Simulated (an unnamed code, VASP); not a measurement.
# Sn11Ge5Te16 (Sn0.7Ge0.3Te, rock-salt cubic) in two plane-wave programs, part 2 of 2

Wanted: the spread between two codes on one cell, functional and k mesh. The cell is invented: As first built, before any earlier steps moved the atoms or strained the cell (in the runner's words): 1x2x2 conventional cells of the SnTe type (32 atoms: 5 Ge, 11 Sn, 16 Te); Sn/Ge share their sites, the best of 600 random draws by like-pair counts in two shells; start lattice by linear mixing of the end members' cells; atoms moved at random by 0.02 A. It may not be a known or stable phase. Of the first pair: The structure shown is the start of the unnamed-code relaxation below; VASP solves that cell, so the two are compared at the walk's first step.

VASP 6.6.1 and the unnamed code.

So far. Step 3 (VASP: single point, PBE, start cell, pair 1): The run ends at a pressure of 2.06 GPa, with forces up to 0.67 eV/Å.

### 4. Comparison

Known differences besides the potentials themselves: the data sets hold 480 valence electrons in the unnamed code (on its default PAW (the set named soft_2) files) and 320 in VASP; the cutoff is 420 eV in the unnamed code and 410 eV in VASP (PREC = Accurate, projectors in real space). Total energies have different zeros and are not compared.

Forces on 8 of the 32 atoms, those with the largest forces and the largest differences (eV/Å; atoms numbered as in POSCAR):

```tsv
atom	unnamed code x, y, z	VASP x, y, z
Ge3	0.040, 0.058, 0.019	0.027, 0.069, 0.023
Te18	0.041, 0.400, 0.328	0.044, 0.398, 0.324
Te20	0.005, -0.473, -0.444	0.009, -0.488, -0.452
Te23	0.077, 0.397, 0.499	0.082, 0.397, 0.511
Te24	-0.033, 0.376, 0.473	-0.021, 0.377, 0.478
Te25	0.062, 0.051, 0.521	0.068, 0.058, 0.534
Te26	0.002, -0.520, -0.045	0.000, -0.524, -0.053
Te29	-0.004, -0.442, -0.457	-0.004, -0.452, -0.461
```

The forces differ by 5.7 meV/Å r.m.s., which is 2.8 % of the r.m.s. force of 0.204 eV/Å (both taken over all components).

### 5. The unnamed code: relaxation, PBE

This run makes the geometry at which the two programs are then compared. The cell compared in this pair holds 1027.59 Å³, against 960.16 Å³ for the pair before.

The structure compared here is the end of the unnamed-code relaxation.

This is the run of step 2 again, met here at its other cell.

### 6. VASP: single point, PBE, relaxed cell, pair 2

The same cell, functional, mesh and smearing now go to VASP, with its own data sets.

File INCAR:

```
SYSTEM = Sn11Ge5Te16
PREC = Accurate
ENCUT = 500
EDIFF = 1E-06
NELM = 120
ISMEAR = 1
SIGMA = 0.15
LREAL = Auto
ALGO = Normal
GGA = PE
NBANDS = 188
LORBIT = 11
LWAVE = .FALSE.
LCHARG = .FALSE.
ISIF = 2
ISYM = 0
LASPH = .TRUE.
GGA_COMPAT = .FALSE.
EFERMI = MIDGAP
KPAR = 4
```

File POSCAR:

```
Sn11Ge5Te16
1.0
    6.3575240000      0.0220770000     -0.0283650000
    0.0441540000     12.7032990000     -0.1718680000
   -0.0567290000     -0.1718680000     12.7264570000
Ge Sn Te
5 11 16
Direct
    0.9675200000      0.9904800000      0.0113900000
    0.9802500000      0.2389500000      0.7614700000
    0.5461600000      0.2424600000      0.5138300000
    0.4559100000      0.4896600000      0.2627200000
    0.0231400000      0.4864400000      0.5111100000
    0.9835700000      0.2495900000      0.2596200000
    0.4895800000      0.9945300000      0.2542400000
    0.4975300000      0.2483300000      0.0091500000
    0.0050100000      0.9945900000      0.5094300000
    0.4999900000      0.9967400000      0.7551200000
    0.0003500000      0.4920000000      0.0070900000
    0.9937700000      0.7463800000      0.2526500000
    0.4920600000      0.7480300000      0.0030200000
    0.9964000000      0.7424500000      0.7510000000
    0.5080700000      0.4948800000      0.7560800000
    0.4947900000      0.7388000000      0.5007100000
    0.5175900000      0.0054900000      0.9970200000
    0.4903900000      0.2646000000      0.2486900000
    0.9968000000      0.0062200000      0.2371400000
    0.0043000000      0.2506100000      0.9859600000
    0.5142400000      0.0156500000      0.4962400000
    0.5299400000      0.2532900000      0.7378000000
    0.0086300000      0.0135300000      0.7498400000
    0.0013200000      0.2618400000      0.4994400000
    0.5085100000      0.5049400000      0.9957000000
    0.5024900000      0.7533700000      0.2439400000
    0.0063700000      0.5040300000      0.2460700000
    0.0004000000      0.7639500000      0.9938000000
    0.4778300000      0.4978000000      0.4865000000
    0.5048200000      0.7541400000      0.7427400000
    0.0136500000      0.5003400000      0.7346900000
    0.0004200000      0.7537400000      0.4946500000
```

File KPOINTS:

```
Points of the shifted mesh
16
Reciprocal
 0.1250000000  0.2500000000  0.2500000000 1
 0.1250000000  0.2500000000  0.7500000000 1
 0.1250000000  0.7500000000  0.2500000000 1
 0.1250000000  0.7500000000  0.7500000000 1
 0.3750000000  0.2500000000  0.2500000000 1
 0.3750000000  0.2500000000  0.7500000000 1
 0.3750000000  0.7500000000  0.2500000000 1
 0.3750000000  0.7500000000  0.7500000000 1
 0.6250000000  0.2500000000  0.2500000000 1
 0.6250000000  0.2500000000  0.7500000000 1
 0.6250000000  0.7500000000  0.2500000000 1
 0.6250000000  0.7500000000  0.7500000000 1
 0.8750000000  0.2500000000  0.2500000000 1
 0.8750000000  0.2500000000  0.7500000000 1
 0.8750000000  0.7500000000  0.2500000000 1
 0.8750000000  0.7500000000  0.7500000000 1
```

PAW data sets: Ge_d, Sn_d and Te (PBE family, release 64).

Launch:

```sh
$ mpirun -np 4 vasp_std
```

Numbers of over 12 decimals in the logs are rounded to 6 here.

The program printed:

```text
[... set-up lines as in an earlier step ...]
 entering main loop
       N       E                     dE             d eps       ncg     rms          rms(c)
DAV:   1     0.424397271316E+04    0.42440E+04   -0.12503E+05  7280   0.239E+03
DAV:   2     0.846136544671E+03   -0.33978E+04   -0.32971E+04  6016   0.721E+02
DAV:   3    -0.991129457932E+01   -0.85605E+03   -0.81449E+03  6668   0.251E+02
DAV:   4    -0.116952702943E+03   -0.10704E+03   -0.10285E+03  7048   0.857E+01
[...]
DAV:  13    -0.122124137751E+03   -0.50331E-04   -0.22765E-04  7224   0.410E-02    0.597E-02
DAV:  14    -0.122124138642E+03   -0.89092E-06   -0.17693E-05  7016   0.190E-02    0.479E-02
DAV:  15    -0.122124138005E+03    0.63702E-06   -0.16366E-06  4096   0.390E-03
   1 F= -.12212414E+03 E0= -.12212821E+03  d E =0.122160E-01
```

OUTCAR, selected parts (step 6):

```text
  Total       -0.2039565     -0.0917089     -0.0716408      0.0422893      0.0425122     -0.0228526
  in kB       -0.3180014     -0.1429891     -0.1116997      0.0659360      0.0662835     -0.0356309
  external PRESSURE =      -0.1908967 kB  Pullay stress =       0.0000000 kB

 POSITION                                       TOTAL-FORCE (eV/Angst)
 -----------------------------------------------------------------------------------
      6.19412     12.60177     -0.05272         0.004755      0.002982     -0.005967
      6.19932      2.92622      9.62194         0.006156      0.002679     -0.004640
      3.45378      3.00379      6.48207        -0.008522      0.006481     -0.005401
      2.90518      6.18521      3.24641         0.004663      0.007207     -0.003908
      0.13960      6.09206      6.42036        -0.005225      0.002491     -0.006114
      6.24936      3.14771      3.23325        -0.002611      0.007823     -0.000326
      3.14201     12.60092      3.05076        -0.002617      0.004819     -0.002738
      3.17350      3.16402      0.05965         0.003064     -0.001132     -0.001414
      0.04687     12.54713      6.31216         0.003014      0.006131     -0.003647
      3.17987     12.54314      9.42451        -0.000529      0.003784      0.001060
      0.02355      6.24881      0.00566         0.001573      0.001067     -0.000984
      6.33654      9.46001      3.05887        -0.006581      0.001040      0.000567
      3.16114      9.51279     -0.10409        -0.006022     -0.000314      0.002977
      6.32482      9.32449      9.40170        -0.000787      0.004243      0.000169
[...]
-----------------------------------------------------------------------------------
    total drift:                                0.018722      0.008992     -0.012161

  FREE ENERGIE OF THE ION-ELECTRON SYSTEM (eV)
  ---------------------------------------------------
  free  energy   TOTEN  =      -122.1241380046 eV

  energy  without entropy=     -122.1363540124  energy(sigma->0) =     -122.12821001

[... 1 part as in an earlier step ...]

[... 2 further parts left out ...]
[key lines of the parts left out:]
E-fermi :   5.7031
```

The run ends at a pressure of -0.02 GPa, with forces up to 0.013 eV/Å.

### 7. Comparison

What differs besides the data sets and the points named for the pairs above, as far as they apply: the data sets hold 480 valence electrons in the unnamed code (on its default PAW (the set named soft_2) files) and 320 in VASP; the cutoff is 420 eV in the unnamed code and 500 eV in VASP (PREC = Accurate, projectors in real space); the unnamed code's pressure holds a Pulay correction, VASP's none. Total energies have different zeros and are not compared.

Both answers:

```tsv
quantity	unnamed code	VASP	difference
pressure (GPa)	0.00	-0.02	+0.02
gap on the k mesh (eV)	0.826	0.823	+0.003
```

The largest component of a force difference here is 13 meV/Å. A gap on the mesh is an upper bound, since the band edges may lie between its points.

### 8. Outcome

| Quantity | Value |
| --- | --- |
| r.m.s. force difference (single point, PBE, start cell, pair 1) | 2.8 % of the r.m.s. force |
| difference in gap on the k mesh (single point, PBE, relaxed cell, pair 2) | 0.0027 eV |

The r.m.s. force difference is 2.8 % of the r.m.s. force (single point, PBE, start cell, pair 1), within the 3 % picked in this series as the mark of a large difference. The data sets hold unlike numbers of valence electrons (480 in the unnamed code and 320 in VASP), so part of the differences may come from the potentials. How closely two codes agree says nothing of how well the functional describes the real material.

[Lines on the potential files, build, host, timing and source positions are cut from VASP's logs without a mark.]

[Logs are printed without paths, hosts, clocks, repeated set-up lines and the standing remarks that a program may print on its own settings, such as how far it seeks lower states.]

[Hosts, paths, dates, database ids (printed as entryN), source tags and the programs' standing remarks are cut or masked in the printed files.]

[VASP runs that did not converge can be left out without a line of their own.]
